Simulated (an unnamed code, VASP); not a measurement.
# O: VASP beside the unnamed code, part 2 of 2

Aim: how closely do two programs agree when they are given the same cell, functional and k mesh? Of the first pair: The two relaxations start from unlike cells of this crystal (the structure described is the unnamed code's start), so only their ends are compared.

VASP 6.6.1 and the unnamed code.

So far: Set-up; VASP: relaxation of cell and atoms, PBEsol; the unnamed code: relaxation of cell and atoms, PBEsol; Side by side.

## Step 5: unnamed code: zone-centre phonons, PBEsol

Level of this step: the unnamed code beside VASP: Kohn-Sham DFT, plane waves, PBEsol (unnamed code).

Second derivatives magnify differences that forces hide, and they need a tight electronic threshold.

The cell is taken from a series of runs on this material, whose earlier steps may have relaxed, scaled, displaced or heated it; both programs get it as it stands.

Contents of input.yaml:

```yaml
crystal:
  lattice:
    - [2.4481019385, 0.0, 0.0]
    - [-1.2240509692, 2.1201184698, 0.0]
    - [0.0, 0.0, 4.6561778445]
  atoms:
    - { symbol: O, position: [0.0, 0.0, 0.3708411243] }
    - { symbol: O, position: [0.0, 0.0, 0.6291588757] }
kpoints:
  mp_grid: { grid: [21, 21, 10] }
hamiltonian:
  xc: pbesol
  pseudopotentials: { kind: nc, accuracy: standard }
scf:
  occupations: { method: methfessel_paxton, width: 0.2 }
output:
  eigenvalues: true
phonons:
  method: dfpt
```

Run with:

```sh
$ dft run input.yaml --threads 4 --pin off --max-ram 7168MiB --backend cpu --events-out ev --progress --plain --runs-dir out
```

Numbers of over 12 decimals in the logs are rounded to 6 here.

Log:

```text
zone centre: on kpoints.mp_grid the ground state, and the responses unless they are solved on pairs of k-points, stand on 726 of the mesh's 4410 k-points, reduced under 4 symmetry operations, with k and −k counted as one. Each operation leaves every solved displacement unchanged or reverses it
[...]
Crystal: 2 atoms, lattice volume = 24.167 Å³
[...]
k mesh reduced under 4 symmetry operations, with k and −k counted as one. Each operation leaves every solved displacement unchanged or reverses it
  ASR residual: 3.908e-4 → 0.000e0 eV/Å²; symmetrization residual: 2.327e-9 eV/Å²
  ASR residual per site (eV/Å²): 3.91e-4 3.91e-4
  Γ frequencies (cm⁻¹): 0.00 0.00 0.00 492.38 492.38 1581.92
  non-analytic LO–TO correction: not included (Born effective charges unavailable; polar crystals: no LO–TO splitting at Γ)
[key lines of the parts left out:]
SCF converged after 7 iterations
Free energy (F): -892.685558 eV
Fermi energy:    2.223438 eV
```

Elapsed: 40 s, on 4 threads of Arm Neoverse V2, shared host; peak memory 1.8 GiB.

## Step 6: VASP: zone-centre phonons, PBEsol

The same cell, functional, mesh and smearing now go to VASP, with its own data sets.

Contents of INCAR:

```
SYSTEM = O
PREC = Accurate
ENCUT = 600
EDIFF = 1E-08
NELM = 120
ISMEAR = 1
SIGMA = 0.2
LREAL = .FALSE.
ALGO = Normal
GGA = PS
NBANDS = 12
LORBIT = 11
LWAVE = .FALSE.
LCHARG = .FALSE.
ISIF = 2
IBRION = 8
LASPH = .TRUE.
GGA_COMPAT = .FALSE.
KPAR = 2
```

Contents of POSCAR:

```
O
1.0
    2.4481019385      0.0000000000      0.0000000000
   -1.2240509692      2.1201184698      0.0000000000
    0.0000000000      0.0000000000      4.6561778445
O
2
Direct
    0.0000000000      0.0000000000      0.3708411243
    0.0000000000      0.0000000000      0.6291588757
```

Contents of KPOINTS:

```
Automatic mesh
0
Gamma
21 21 10
0 0 0
```

The projector-augmented-wave data sets are O (PBE family, release 64).

Run with:

```sh
$ mpirun -np 2 vasp_std
```

Log:

```text
[banner, memory and clock lines left out]
running    2 mpi-ranks, on    1 nodes
[...]
[... a notice as in an earlier step ...]

 LDA part: xc-table for (Slater+PW92), standard interpolation
 POSCAR, INCAR and KPOINTS ok, starting setup
[...]
entering main loop
       N       E                     dE             d eps       ncg     rms          rms(c)
DAV:   1     0.552698455223E+02    0.55270E+02   -0.75932E+03  7016   0.105E+03
DAV:   2    -0.841222354796E+01   -0.63682E+02   -0.61526E+02  8548   0.224E+02
DAV:   3    -0.105612518629E+02   -0.21490E+01   -0.21317E+01  8544   0.403E+01
DAV:   4    -0.105699582564E+02   -0.87064E-02   -0.87053E-02  7568   0.289E+00
[...]
DAV:  11    -0.102579927669E+02    0.22347E-06   -0.16302E-06  7872   0.129E-02    0.139E-03
DAV:  12    -0.102579928483E+02   -0.81355E-07   -0.13948E-07  7756   0.376E-03    0.250E-04
DAV:  13    -0.102579928386E+02    0.96994E-08   -0.49625E-09  5588   0.778E-04
   1 F= -.10257993E+02 E0= -.10257916E+02  d E =-.231423E-03
[...]
RMM:  10    -0.337401378000E+00    0.54553E-07   -0.33900E-09 51082   0.299E-05    0.166E-06
RMM:  11    -0.337401388025E+00   -0.10025E-07   -0.34534E-09 45239   0.203E-05    0.506E-07
RMM:  12    -0.337401393465E+00   -0.54397E-08   -0.50839E-09 30850   0.183E-05    0.167E-07
 first order change of Fermi-energy  -0.29826E-04
 force on displaced ion       1 direction 1 :  -5.769   0.000  -0.000
 Linear response progress:
  Degree of freedom:   2/  2
       N       E                     dE             d eps       ncg     rms          rms(c)
RMM:   1    -0.370252727633E+00   -0.37025E+00    0.48778E-01 13007   0.444E+00
RMM:   2    -0.369902460422E+00    0.35027E-03   -0.37556E-03 10385   0.558E-01    0.459E-01
RMM:   3    -0.367243038428E+00    0.26594E-02   -0.40097E-03 10675   0.522E-01    0.255E-01
RMM:   4    -0.366338995174E+00    0.90404E-03   -0.75078E-04 11227   0.205E-01    0.154E-01
[...]
RMM:  11    -0.366244401982E+00   -0.33801E-06   -0.18229E-09 12126   0.803E-05    0.740E-06
RMM:  12    -0.366244309353E+00    0.92629E-07   -0.18539E-09 11907   0.349E-05    0.104E-06
RMM:  13    -0.366244314868E+00   -0.55148E-08   -0.19207E-09 10516   0.188E-05    0.555E-07
 first order change of Fermi-energy   0.63922E+01
 force on displaced ion       1 direction 3 :  -0.000   0.000 -87.991
 Linear response finished
```

From OUTCAR (step 6):

```text
  Total       -0.0475459     -0.0475459      1.8757878     -0.0000000      0.0000000      0.0000000
  in kB       -3.1521293     -3.1521293    124.3583916     -0.0000000      0.0000000      0.0000000
  external PRESSURE =      39.3513777 kB  Pullay stress =       0.0000000 kB

 POSITION                                       TOTAL-FORCE (eV/Angst)
 -----------------------------------------------------------------------------------
      0.00000      0.00000      1.72670         0.000000     -0.000000     -1.633027
      0.00000      0.00000      2.92948        -0.000000      0.000000      1.633027
 -----------------------------------------------------------------------------------
    total drift:                               -0.000000      0.000000      0.000000

[... 2 further parts left out ...]
```

## Step 7: Differences

Both answers:

```tsv
quantity	unnamed code	VASP	difference
optical mode 1 to 2 (cm⁻¹)	492.4	442.8	+11.19 %
optical mode 3 (cm⁻¹)	1581.9	1729.4	-8.53 %
```

Modes are paired by rising frequency, not by their patterns, so a pair may set unlike modes beside each other; they are those without the splitting of longitudinal modes.

## Step 8: Results

| Quantity | Value |
| --- | --- |
| difference in volume (relaxation of cell and atoms, PBEsol) | 8.7 % |
| r.m.s. difference of the optical zone-centre modes, each program's sorted by frequency (zone-centre phonons, PBEsol) | 94 cm⁻¹ |
| difference in optical mode 1 to 2 (zone-centre phonons, PBEsol) | +11.2 % |

**Reading.** The difference in volume is 8.7 % (relaxation of cell and atoms, PBEsol), beyond the 1.2 % picked in this series as the mark of a large difference, as far as the stopping tolerances let one tell. The two walks of the relaxation of cell and atoms, PBEsol pair probably ended in different structures or states, so their differences don't measure the programs' agreement. What causes the difference of the relaxation of cell and atoms, PBEsol pair stays open here. Among the rows given in per cent, the largest difference of the zone-centre phonons, PBEsol pair is in optical mode 1 to 2, +11.2 %. What causes the difference of the zone-centre phonons, PBEsol pair stays open here. How closely two codes agree says nothing of how well the functional describes the real material.

[Lines on the potential files, build, host, timing and source positions are cut from VASP's logs without a mark.]

[Logs are printed without paths, hosts, clocks, repeated set-up lines and the standing remarks that a program may print on its own settings, such as how far it seeks lower states.]

[Hosts, paths, dates, database ids (printed as entryN), source tags and the programs' standing remarks are cut or masked in the printed files.]

[VASP runs that did not converge can be left out without a line of their own.]
